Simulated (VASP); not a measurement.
# Si (I4_1/amd) in VASP: notebook, part 2 of 2

VASP 6.6.1. Earlier steps stand in the parts before.

## (5) Single point, PBE (volume 22.910 Å^3 an atom, c/a of the conventional cell 0.8645)

INCAR reads:

```
SYSTEM = Si
PREC = Accurate ; ENCUT = 520
EDIFF = 1E-6 ; ISMEAR = 0
SIGMA = 0.05 ; LREAL = .FALSE.
LASPH = .TRUE. ; NELM = 60
ALGO = Normal ; ISIF = 2
LWAVE = .FALSE. ; LCHARG = .FALSE.
GGA = PE ; NBANDS = 11
```

KPOINTS reads:

```
Automatic mesh
0
G
  10 10 10
  0 0 0
```

POSCAR reads:

```
Si
1.0
    0.0000000000      2.9813985130      2.5774190145
    2.9813985130      0.0000000000      2.5774190145
    2.9813985130      2.9813985130      0.0000000000
Si
2
Direct
    0.5000000000      0.5000000000      0.5000000000
    0.7500000000      0.7500000000      0.7500000000
```

Potentials or basis: VASP PAW PBE potentials, release 64 (Si).

Started as:

```
cat potpaw_PBE.64/Si/POTCAR > POTCAR
mpirun -np 1 vasp_std > vasp.out
```

OUTCAR:

```text
SYSTEM = Si
   PREC = Accurate
   ENCUT = 520
   EDIFF = 1E-6
   ISMEAR = 0
   LREAL = .FALSE.
   LASPH = .TRUE.
   NELM = 60
   ISIF = 2
   GGA = PE

 ion  position               nearest neighbor table
   1  0.500  0.500  0.500-   2 2.47   2 2.47   2 2.47   2 2.47
   2  0.750  0.750  0.750-   1 2.47   1 2.47   1 2.47   1 2.47

  LATTYP: Found a body centered tetragonal cell.
 ALAT       =     4.2163342119
 C/A-ratio  =     1.2225876247

  Lattice vectors:

 A1 = (   0.0000000000,  -2.9813985130,  -2.5774190145)
 A2 = (   0.0000000000,   2.9813985130,  -2.5774190145)
 A3 = (   2.9813985130,   0.0000000000,   2.5774190145)

Analysis of symmetry for initial positions (statically):
=====================================================================
 Subroutine PRICEL returns:
 Original cell was already a primitive cell.

 Routine SETGRP: Setting up the symmetry group for a
 body centered tetragonal supercell.

 Subroutine GETGRP returns: Found 16 space group operations
 (whereof  8 operations were pure point group operations)
 out of a pool of 16 trial point group operations.

The static configuration has the point symmetry D_2d.
 The point group associated with its full space group is D_4h.

Analysis of symmetry for dynamics (positions and initial velocities):
=====================================================================
 Subroutine PRICEL returns:
 Original cell was already a primitive cell.

 Routine SETGRP: Setting up the symmetry group for a
 body centered tetragonal supercell.

 Subroutine GETGRP returns: Found 16 space group operations
 (whereof  8 operations were pure point group operations)
 out of a pool of 16 trial point group operations.

The dynamic configuration has the point symmetry D_2d.
 The point group associated with its full space group is D_4h.

 Subroutine INISYM returns: Found 16 space group operations
[... 122 lines left out ...]
   GGA     = PE    functional components
   LHFCALC =     F    Hartree Fock is set to
   AEXX    =    0.0000 exact exchange contribution
   IVDW    =     0    specifies the selected vdW correction
   LEPSILON=     F    determine dielectric tensor
   LRPA    =     F    only Hartree local field effects (RPA)
 non-spin polarized calculation
 Gauss-broadening in eV      SIGMA  =   0.05
  energy-cutoff  :      520.00
  volume of cell :       45.82
 maximum number of plane-waves:      1252
 NGX is ok and might be reduce to    30
   NGX = 15   NGY = 15   NGZ = 15

 number of electron       8.0000000 magnetization

 Free energy of the ion-electron system (eV)
  ---------------------------------------------------
  ext. energy  EPLUGINS =         0.00000000
  ---------------------------------------------------
  free energy    TOTEN  =       -10.55573037 eV

  energy without entropy =      -10.55548762  energy(sigma->0) =      -10.55560900

 E-fermi :   4.7898     XC(G=0):  -8.9177

 val. band max:        4.7650928501   @ k =   0.1000  -0.0000   0.0000
 cond. band min:       4.7949725689   @ k =   0.3000   0.3000   0.0000
 fundamental gap:      0.0298797188
 Fermi energy:         4.7898345879

 k-point     1 :       0.0000    0.0000    0.0000
  band No.  band energies     occupation
      1      -6.5120      2.00000
      2       4.3052      2.00000
      3       4.3052      2.00000
      4       5.1265      0.00000
      5       6.2614      0.00000
      6       6.7670      0.00000
      7       7.3513      0.00000
      8       7.3513      0.00000
      9      11.0934      0.00000
     10      12.0226      0.00000
     11      12.9933      0.00000
[... 309 lines left out ...]
 k-point    24 :       0.4000    0.3000    0.0000
  band No.  band energies     occupation
      1      -4.3183      2.00000
      2      -0.3851      2.00000
      3       1.8094      2.00000
      4       1.8985      2.00000
      5       4.9648      0.00000
      6       6.6303      0.00000
      7      10.9293      0.00000
      8      10.9489      0.00000
      9      14.2530      0.00000
     10      14.2679      0.00000
     11      16.5076      0.00000

 [... further k-points ...]

------------------------ aborting loop because EDIFF is reached ----------------------------------------

  FORCE on cell =-STRESS in cart. coord.  units (eV):
  Direction    XX          YY          ZZ          XY          YZ          ZX
  --------------------------------------------------------------------------------------
  -------------------------------------------------------------------------------------
  Total       -3.3401025     -3.3401025     -0.3577614      0.0000000      0.0000000      0.0000000
  in kB     -116.7925910   -116.7925910    -12.5097600      0.0000000      0.0000000      0.0000000
  external PRESSURE =     -82.0316473 kB  Pullay stress =       0.0000000 kB

 VOLUME and BASIS-vectors are now :
 -----------------------------------------------------------------------------
  energy-cutoff  :      520.00
  volume of cell :       45.82
      direct lattice vectors                 reciprocal lattice vectors
     0.000000000  2.981398513  2.577419015    -0.167706530  0.167706530  0.193992516
     2.981398513  0.000000000  2.577419015     0.167706530 -0.167706530  0.193992516
     2.981398513  2.981398513  0.000000000     0.167706530  0.167706530 -0.193992516

 POSITION                                       TOTAL-FORCE (eV/Angst)
 -----------------------------------------------------------------------------------
      2.98140      2.98140      2.57742         0.000000      0.000000      0.000000
      4.47210      4.47210      3.86613        -0.000000     -0.000000     -0.000000
 -----------------------------------------------------------------------------------
    total drift:                                0.000000     -0.000000     -0.000000

  FREE ENERGIE OF THE ION-ELECTRON SYSTEM (eV)
  ---------------------------------------------------
  free  energy   TOTEN  =       -10.5557303707 eV

  energy  without entropy=      -10.5554876199  energy(sigma->0) =      -10.55560900
```

OSZICAR:

```text
N       E                     dE             d eps       ncg     rms          rms(c)
DAV:   1     0.886400608663E+01    0.88640E+01   -0.31851E+03  2244   0.578E+02
DAV:   2    -0.100262287477E+02   -0.18890E+02   -0.18205E+02  2938   0.848E+01
DAV:   3    -0.106609726507E+02   -0.63474E+00   -0.63289E+00  2931   0.138E+01
DAV:   4    -0.106661079790E+02   -0.51353E-02   -0.51346E-02  2717   0.155E+00
DAV:   5    -0.106661648414E+02   -0.56862E-04   -0.56862E-04  2844   0.152E-01    0.400E+00
DAV:   6    -0.105923310096E+02    0.73834E-01   -0.36711E-02  2552   0.795E-01    0.241E+00
DAV:   7    -0.105543795778E+02    0.37951E-01   -0.79996E-02  2583   0.127E+00    0.141E-01
DAV:   8    -0.105555441074E+02   -0.11645E-02   -0.43450E-03  2552   0.344E-01    0.673E-02
DAV:   9    -0.105557136905E+02   -0.16958E-03   -0.19847E-04  2817   0.846E-02    0.493E-02
DAV:  10    -0.105557299079E+02   -0.16217E-04   -0.17012E-05  2659   0.237E-02    0.404E-03
DAV:  11    -0.105557303707E+02   -0.46280E-06   -0.11878E-06  2745   0.565E-03
   1 F= -.10555730E+02 E0= -.10555609E+02  d E =-.242751E-03
```

stdout:

```text
POSCAR found type information on POSCAR Si
 POSCAR found :  1 types and       2 ions
 scaLAPACK will be used
 LDA part: xc-table for (Slater+PW92), standard interpolation
 POSCAR, INCAR and KPOINTS ok, starting setup
 FFT: planning ... GRIDC
 FFT: planning ... GRID_SOFT
 FFT: planning ... GRID
 WAVECAR not read
 entering main loop
```

Run time: 70 s. Hardware: 1 thread of Intel Xeon 8259CL, shared host; peak memory 0.19 GiB.

What came out:

* Free energy: -10.5557 eV
* Pressure: -8.2 GPa
* Band gap on the k mesh: zero (band 4 reaches 5.13 eV, above the bottom of band 5 at 4.56 eV)

Levels at points of the mesh, in eV from the Fermi level:
| k point | band 1 | band 2 | band 3 | band 4 | band 5 | band 6 | band 7 | band 8 |
| --- | --- | --- | --- | --- | --- | --- | --- | --- |
| (0.00, 0.00, 0.00) | -11.30 | -0.48 | -0.48 | 0.34 | 1.47 | 1.98 | 2.56 | 2.56 |
| (0.50, 0.00, 0.00) | -9.26 | -6.61 | -1.82 | -0.78 | 0.47 | 2.72 | 4.00 | 7.51 |
| (0.50, 0.50, 0.00) | -7.17 | -7.17 | -3.32 | -3.32 | 0.08 | 0.08 | 8.66 | 8.66 |
| (0.50, 0.00, 0.50) | -7.85 | -7.85 | -2.34 | -2.34 | 1.11 | 1.11 | 7.74 | 7.74 |

## (6) Single point, PBE (volume 22.910 Å^3 an atom, c/a of the conventional cell 1.0755)

INCAR reads:

```
ALGO     = Normal         # electronic algorithm
EDIFF    = 1E-7           # SCF threshold, eV
ENCUT    = 520            # plane-wave cutoff, eV
GGA      = PE             # functional
ISIF     = 2              # what is computed and relaxed
ISMEAR   = 0              # smearing method
LASPH    = T              # aspherical terms in the spheres
LCHARG   = F              # write CHGCAR
LREAL    = F              # projectors in reciprocal space
LWAVE    = F              # write WAVECAR
NBANDS   = 11             # bands
NELM     = 60             # most SCF steps
PREC     = Accurate       # precision mode
SIGMA    = 0.05           # smearing width, eV
```

KPOINTS reads:

```
k-points
0
Gamma
  10 10 10
```

POSCAR reads:

```
Si
1.0
    0.0000000000      2.7720744595      2.9813660812
    2.7720744595      0.0000000000      2.9813660812
    2.7720744595      2.7720744595      0.0000000000
Si
2
Direct
    0.5000000000      0.5000000000      0.5000000000
    0.7500000000      0.7500000000      0.7500000000
```

Potentials or basis: VASP PAW PBE potentials, release 64 (Si).

Started as:

```
cat potpaw_PBE.64/Si/POTCAR > POTCAR
mpirun -np 1 vasp_std > vasp.out
```

Wall time 71 s (1 thread of Intel Xeon 8259CL, shared host); peak memory 0.18 GiB.

The run converged. Its results:

```yaml
Free_energy: -10.6652 eV
Pressure: -7.9 GPa
Band_gap_on_the_k_mesh: 0.42 eV, indirect (least direct gap 1.64 eV)
```

Stress tensor (GPa, compression positive):
```
 -5.47   0.00   0.00
  0.00  -5.47   0.00
  0.00   0.00 -12.84
```

Levels at points of the mesh, in eV from the valence-band top:
```csv
k point,band 1,band 2,band 3,band 4,band 5,band 6,band 7,band 8,band 9
"(0.00, 0.00, 0.00)",-11.26,-0.52,0.00,0.00,1.64,2.25,2.25,2.53,6.85
"(0.50, 0.00, 0.00)",-9.24,-6.57,-1.57,-0.93,0.76,3.12,3.42,7.39,9.71
"(0.50, 0.50, 0.00)",-7.82,-7.82,-2.35,-2.35,1.13,1.13,8.79,8.79,10.19
"(0.50, 0.00, 0.50)",-7.47,-7.47,-2.83,-2.83,0.60,0.60,8.44,8.44,10.64
```

## (7) Overview

```csv
cell,gap on the mesh (eV),pressure (GPa)
"a = 3.929, b = 3.929, c = 4.268 Å, angles 57.1, 57.1, 65.8°, 2 atoms",none,-8.5
"a = 4.175, b = 4.175, c = 3.780 Å, angles 63.1, 63.1, 53.8°, 2 atoms",none,-8.0
"a = 4.137, b = 4.137, c = 3.826 Å, angles 62.5, 62.5, 55.1°, 2 atoms",0.03,-8.0
"a = 3.941, b = 3.941, c = 4.216 Å, angles 57.7, 57.7, 64.7°, 2 atoms",none,-8.2
"a = 4.071, b = 4.071, c = 3.920 Å, angles 61.2, 61.2, 57.6°, 2 atoms",0.42,-7.9
```

Alike in all rows: task single point; level PBE; potentials or basis VASP PAW PBE potentials, release 64 (Si); no spin polarisation; k mesh 10 × 10 × 10; cutoff (eV) 520; smearing gaussian 0.05 eV.

Absolute energies hang on the potentials; compare differences alone.
